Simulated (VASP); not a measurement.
# MgCdS2 (Cmmm) in VASP: single point with PBEsol

Aim: the single point of MgCdS2 with PBEsol.

Program: VASP 6.6.1. These are calculated values, not measurements. Logs are shortened: lines on timing, memory, paths and dates and some standing lists are left out, and cuts for length are marked.

### 1 The cell of the first run

The structure is orthorhombic, space group Cmmm (No. 65). The conventional cell has a = 5.250 Å, b = 5.519 Å, c = 5.386 Å, α = 90.00°, β = 90.00°, γ = 90.00°. Mg (site symmetry mmm) has 6 S at 2.63 to 2.76 Å within 3.5 Å. Cd (site symmetry mmm) has 6 S at 2.63 to 2.76 Å within 3.5 Å. S (site symmetry mmm) has 4 Mg at 2.63 to 2.76 Å and 2 Cd at 2.69 Å within 3.5 Å. S (site symmetry mmm) has 4 Cd at 2.63 to 2.76 Å and 2 Mg at 2.69 Å within 3.5 Å.

### 2 Single point, PBEsol (strain -0.0500 x Voigt [0, 0, 0, 0, 0, 1])

Input file INCAR:

```
SYSTEM = MgCdS2
ALGO = Normal
EDIFF = 1E-6
ENCUT = 520
GGA = PS
ISIF = 2
ISMEAR = 0
LASPH = .TRUE.
LCHARG = .TRUE.
LELF = .TRUE.
LREAL = .FALSE.
LVHAR = .TRUE.
LWAVE = .FALSE.
NBANDS = 21
NELM = 60
PREC = Accurate
SIGMA = 0.03
```

Input file KPOINTS:

```
k-points
0
G
  10 10 6
  0 0 0
```

Input file POSCAR:

```
MgCdS2
1.0
    3.8076760000     -0.0951919000      0.0000000000
   -0.0951919000      3.8076760000      0.0000000000
    0.0000000000      0.0000000000      5.3857040000
Mg Cd S
1 1 2
Direct
    0.5000000000      0.5000000000      0.5000000000
    0.0000000000      0.0000000000      0.0000000000
    0.0000000000      0.0000000000      0.5000000000
    0.5000000000      0.5000000000      0.0000000000
```

Potentials or basis: VASP PAW PBE potentials, release 64 (Mg, Cd, S).

On the command line:

```console
> cat potpaw_PBE.64/Mg/POTCAR potpaw_PBE.64/Cd/POTCAR potpaw_PBE.64/S/POTCAR > POTCAR
> mpirun -np 1 vasp_std > vasp.out
```

OUTCAR:

```text
SYSTEM = MgCdS2
   EDIFF = 1E-6
   ENCUT = 520
   GGA = PS
   ISIF = 2
   ISMEAR = 0
   LASPH = .TRUE.
   LREAL = .FALSE.
   NELM = 60
   PREC = Accurate

 ion  position               nearest neighbor table
   1  0.500  0.500  0.500-   3 2.63   3 2.63   4 2.69   4 2.69   3 2.76   3 2.76
   2  0.000  0.000  0.000-   4 2.63   4 2.63   3 2.69   3 2.69   4 2.76   4 2.76
   3  0.000  0.000  0.500-   1 2.63   1 2.63   2 2.69   2 2.69   1 2.76   1 2.76
   4  0.500  0.500  0.000-   2 2.63   2 2.63   1 2.69   1 2.69   2 2.76   2 2.76

  LATTYP: Found a base centered orthorhombic cell.
 ALAT       =     5.2502453643
 B/A-ratio  =     1.0512820513
 C/A-ratio  =     1.0258004391

  Lattice vectors:

 A1 = (   3.8076760000,  -0.0951919000,   0.0000000000)
 A2 = (  -0.0951919000,   3.8076760000,   0.0000000000)
 A3 = (   0.0000000000,   0.0000000000,   5.3857040000)

Analysis of symmetry for initial positions (statically):
=====================================================================
 Subroutine PRICEL returns:
 Original cell was already a primitive cell.

 Routine SETGRP: Setting up the symmetry group for a
 base centered orthorhombic supercell.

 Subroutine GETGRP returns: Found  8 space group operations
 (whereof  8 operations were pure point group operations)
 out of a pool of  8 trial point group operations.

The static configuration has the point symmetry D_2h.

Analysis of symmetry for dynamics (positions and initial velocities):
=====================================================================
 Subroutine PRICEL returns:
 Original cell was already a primitive cell.

 Routine SETGRP: Setting up the symmetry group for a
 base centered orthorhombic supercell.

 Subroutine GETGRP returns: Found  8 space group operations
 (whereof  8 operations were pure point group operations)
 out of a pool of  8 trial point group operations.

The dynamic configuration has the point symmetry D_2h.

 Subroutine INISYM returns: Found  8 space group operations
 (whereof  8 operations are pure point group operations),
 and found     1 'primitive' translations

----------------------------------------------------------------------------------------

                                     Primitive cell

  volume of cell :      78.0353

  direct lattice vectors                    reciprocal lattice vectors
     3.807676000 -0.095191900  0.000000000     0.262791632  0.006569791  0.000000000
    -0.095191900  3.807676000  0.000000000     0.006569791  0.262791632  0.000000000
     0.000000000  0.000000000  5.385704000     0.000000000  0.000000000  0.185676747

  length of vectors
     3.808865713  3.808865713  5.385704000     0.262873742  0.262873742  0.185676747

  position of ions in fractional coordinates (direct lattice)
     0.500000000  0.500000000  0.500000000
     0.000000000  0.000000000  0.000000000
     0.000000000  0.000000000  0.500000000
     0.500000000  0.500000000  0.000000000

  ion indices of the primitive-cell ions
   primitive index   ion index
                 1           1
                 2           2
                 3           3
                 4           4

----------------------------------------------------------------------------------------

 KPOINTS: k-points

Automatic generation of k-mesh.
 Grid dimensions read from file:
 generate k-points for:   10   10    6

 Generating k-lattice:

  Cartesian coordinates                     Fractional coordinates (reciprocal lattice)
     0.026279163  0.000656979  0.000000000     0.100000000  0.000000000  0.000000000
     0.000656979  0.026279163  0.000000000     0.000000000  0.100000000  0.000000000
     0.000000000  0.000000000  0.030946125     0.000000000  0.000000000  0.166666667

  Length of vectors
     0.026287374  0.026287374  0.030946125

  Shift w.r.t. Gamma in fractional coordinates (k-lattice)
     0.000000000  0.000000000  0.000000000

 Subroutine IBZKPT returns following result:
 ===========================================

 Found    124 irreducible k-points:

 Following reciprocal coordinates:
            Coordinates               Weight
  0.000000  0.000000  0.000000      1.000000
  0.100000 -0.000000  0.000000      4.000000
  0.200000 -0.000000  0.000000      4.000000
  0.300000 -0.000000  0.000000      4.000000
  0.400000  0.000000  0.000000      4.000000
  0.500000 -0.000000  0.000000      2.000000
[... 16 lines left out ...]
  0.300000  0.300000  0.000000      2.000000
  0.400000  0.300000  0.000000      4.000000
 [... further k-points ...]
   k-points           NKPTS =    124   k-points in BZ     NKDIM =    124   number of bands    NBANDS=     21
   number of dos      NEDOS =    301   number of ions     NIONS =      4
   total plane-waves  NPLWV =  31360
   dimension x,y,z NGX =    28 NGY =   28 NGZ =   40
   dimension x,y,z NGXF=    56 NGYF=   56 NGZF=   80
   ions per type =               1   1   2
   NGX,Y,Z   is equivalent  to a cutoff of  12.22, 12.22, 12.35 a.u.
   NGXF,Y,Z  is equivalent  to a cutoff of  24.44, 24.44, 24.69 a.u.
 SYSTEM =  MgCdS2
   PREC   = accura    normal or accurate (medium, high low for compatibility)
   ISTART =      0    job   : 0-new  1-cont  2-samecut
   ICHARG =      2    charge: 1-file 2-atom 10-const
   ISPIN  =      1    spin polarized calculation?
   LNONCOLLINEAR =      F non collinear calculations
   LSORBIT =      F    spin-orbit coupling
   LASPH  =      T    aspherical Exc in radial PAW
   ENCUT  =  520.0 eV  38.22 Ry    6.18 a.u.   7.08  7.08 10.01*2*pi/ulx,y,z
   NELM   =     60;   NELMIN=  2; NELMDL= -5     # of ELM steps
   EDIFF  = 0.1E-05   stopping-criterion for ELM
   LREAL  =      F    real-space projection
   EDIFFG = 0.1E-04   stopping-criterion for IOM
   NSW    =      0    number of steps for IOM
   IBRION =     -1    ionic relax: 0-MD 1-quasi-New 2-CG
   NFREE  =      0    steps in history (QN), initial steepest desc. (CG)
   ISIF   =      2    stress and relaxation
   ISYM   =      2    0-nonsym 1-usesym 2-fastsym
   POTIM  = 0.5000    time-step for ionic-motion
   TEBEG  =    0.0;   TEEND  =   0.0 temperature during run
   PSTRESS=    0.0 pullay stress
   NELECT =      26.0000    total number of electrons
   NUPDOWN=      -1.0000    fix difference up-down
   EMIN   =  10.00;   EMAX   =-10.00  energy-range for DOS
   EFERMI =   0.00;   METHOD = LEGACY
   ISMEAR =     0;   SIGMA  =   0.03  broadening in eV -4-tet -1-fermi 0-gaus
   EFERMI_NEDOS =   21; number of points for ismear=-14 and -15
   IALGO  =     38    algorithm
   IMIX   =      4    mixing-type and parameters
     AMIX     =   0.40;   BMIX     =  1.00
     AMIX_MAG =   1.60;   BMIX_MAG =  1.00
  volume/ion in A,a.u.               =      19.51       131.65
  Fermi-wavevector in a.u.,A,eV,Ry     =   1.134930  2.144706 17.525195  1.288065
  Thomas-Fermi vector in A             =   2.271634
   LORBIT       =      0    0 simple, 1 ext, 2 COOP (PROOUT), +10 PAW based schemes
   GGA     = PS    functional components
   LHFCALC =     F    Hartree Fock is set to
   AEXX    =    0.0000 exact exchange contribution
   IVDW    =     0    specifies the selected vdW correction
   LEPSILON=     F    determine dielectric tensor
   LRPA    =     F    only Hartree local field effects (RPA)
 non-spin polarized calculation
 Gauss-broadening in eV      SIGMA  =   0.03
  energy-cutoff  :      520.00
  volume of cell :       78.04
 maximum number of plane-waves:      2126
   NGX = 15   NGY = 15   NGZ = 21

 number of electron      25.9999981 magnetization

 Free energy of the ion-electron system (eV)
  ---------------------------------------------------
  ext. energy  EPLUGINS =         0.00000000
  ---------------------------------------------------
  free energy    TOTEN  =       -15.57551300 eV

  energy without entropy =      -15.57542915  energy(sigma->0) =      -15.57547108

 E-fermi :   3.4841     XC(G=0): -10.1278

 val. band max:        3.4814118822   @ k =   0.5000   0.5000   0.0000
 cond. band min:       3.8870999421   @ k =   0.5000   0.4000   0.0000
 fundamental gap:      0.4056880598
 Fermi energy:         3.4840828581

 k-point     1 :       0.0000    0.0000    0.0000
  band No.  band energies     occupation
      1      -9.6208      2.00000
      2      -8.4491      2.00000
      3      -4.4704      2.00000
      4      -4.3102      2.00000
      5      -4.2305      2.00000
      6      -4.2005      2.00000
[... 13 lines left out ...]
     20      13.4759      0.00000
     21      13.5202      0.00000

 k-point     2 :       0.1000   -0.0000    0.0000
  band No.  band energies     occupation
      1      -9.5595      2.00000
      2      -8.4292      2.00000
      3      -4.4600      2.00000
      4      -4.3471      2.00000
      5      -4.2446      2.00000
      6      -4.2057      2.00000
[... 13 lines left out ...]
     20      12.6222      0.00000
     21      13.2301      0.00000

 k-point     3 :       0.2000   -0.0000    0.0000
  band No.  band energies     occupation
      1      -9.3844      2.00000
      2      -8.3835      2.00000
      3      -4.4483      2.00000
      4      -4.4385      2.00000
      5      -4.2919      2.00000
      6      -4.2061      2.00000
[... 13 lines left out ...]
     20      11.8040      0.00000
     21      12.5495      0.00000

 k-point     4 :       0.3000   -0.0000    0.0000
  band No.  band energies     occupation
      1      -9.1230      2.00000
      2      -8.3527      2.00000
      3      -4.5592      2.00000
      4      -4.4741      2.00000
      5      -4.3499      2.00000
      6      -4.2022      2.00000
[... 13 lines left out ...]
     20      11.6616      0.00000
     21      11.7592      0.00000

 k-point     5 :       0.4000    0.0000    0.0000
  band No.  band energies     occupation
      1      -8.8274      2.00000
      2      -8.3939      2.00000
      3      -4.6681      2.00000
      4      -4.5560      2.00000
      5      -4.3942      2.00000
      6      -4.1986      2.00000
[... 13 lines left out ...]
     20      10.8663      0.00000
     21      11.0891      0.00000
[... 382 lines left out ...]
     20      11.0850      0.00000
     21      12.7761      0.00000

 k-point    22 :      -0.2000    0.2000    0.0000
  band No.  band energies     occupation
      1      -9.2276      2.00000
      2      -8.3540      2.00000
      3      -4.4715      2.00000
      4      -4.3641      2.00000
      5      -4.2699      2.00000
      6      -4.2635      2.00000
[... 13 lines left out ...]
     20      11.2336      0.00000
     21      12.4257      0.00000

 k-point    23 :       0.3000    0.3000    0.0000
  band No.  band energies     occupation
      1      -8.7511      2.00000
      2      -8.3526      2.00000
      3      -4.5659      2.00000
      4      -4.3418      2.00000
      5      -4.2706      2.00000
      6      -4.2606      2.00000
[... 13 lines left out ...]
     20      11.4266      0.00000
     21      12.6387      0.00000

 k-point    24 :       0.4000    0.3000    0.0000
  band No.  band energies     occupation
      1      -8.5994      2.00000
      2      -8.3981      2.00000
      3      -4.3732      2.00000
      4      -4.3500      2.00000
      5      -4.2765      2.00000
      6      -4.1934      2.00000
[... 13 lines left out ...]
     20      12.5050      0.00000
     21      13.0761      0.00000

 [... further k-points ...]
[... 5 lines left out ...]
  --------------------------------------------------------------------------------------
  -------------------------------------------------------------------------------------
  Total       -1.2634449     -1.2634449     -1.3424360      0.9304365      0.0000000      0.0000000
  in kB      -25.9403571    -25.9403571    -27.5621601     19.1032125      0.0000000      0.0000000
  external PRESSURE =     -26.4809581 kB  Pullay stress =       0.0000000 kB

 VOLUME and BASIS-vectors are now :
 -----------------------------------------------------------------------------
  energy-cutoff  :      520.00
  volume of cell :       78.04
      direct lattice vectors                 reciprocal lattice vectors
     3.807676000 -0.095191900  0.000000000     0.262791632  0.006569791  0.000000000
    -0.095191900  3.807676000  0.000000000     0.006569791  0.262791632  0.000000000
     0.000000000  0.000000000  5.385704000     0.000000000  0.000000000  0.185676747

 POSITION                                       TOTAL-FORCE (eV/Angst)
 -----------------------------------------------------------------------------------
      1.85624      1.85624      2.69285         0.000000      0.000000      0.000000
      0.00000      0.00000      0.00000         0.000000      0.000000      0.000000
      0.00000      0.00000      2.69285         0.000000      0.000000      0.000000
      1.85624      1.85624      0.00000        -0.000000      0.000000      0.000000
 -----------------------------------------------------------------------------------
    total drift:                               -0.000000      0.000000     -0.000000

  FREE ENERGIE OF THE ION-ELECTRON SYSTEM (eV)
  ---------------------------------------------------
  free  energy   TOTEN  =       -15.5755129965 eV

  energy  without entropy=      -15.5754291541  energy(sigma->0) =      -15.57547108
```

It took 3.2 min on 1 thread of AMD EPYC 7R13 (Zen 3), shared host; peak memory 0.31 GiB.

What came out:

```yaml
Free_energy: -15.5755 eV
Pressure: -2.6 GPa
```

Caveat: the cell differs from its parent crystal (strain -0.0500 x Voigt [0, 0, 0, 0, 0, 1]); the PAW data sets were made with another functional, which shifts forces and pressure a little.
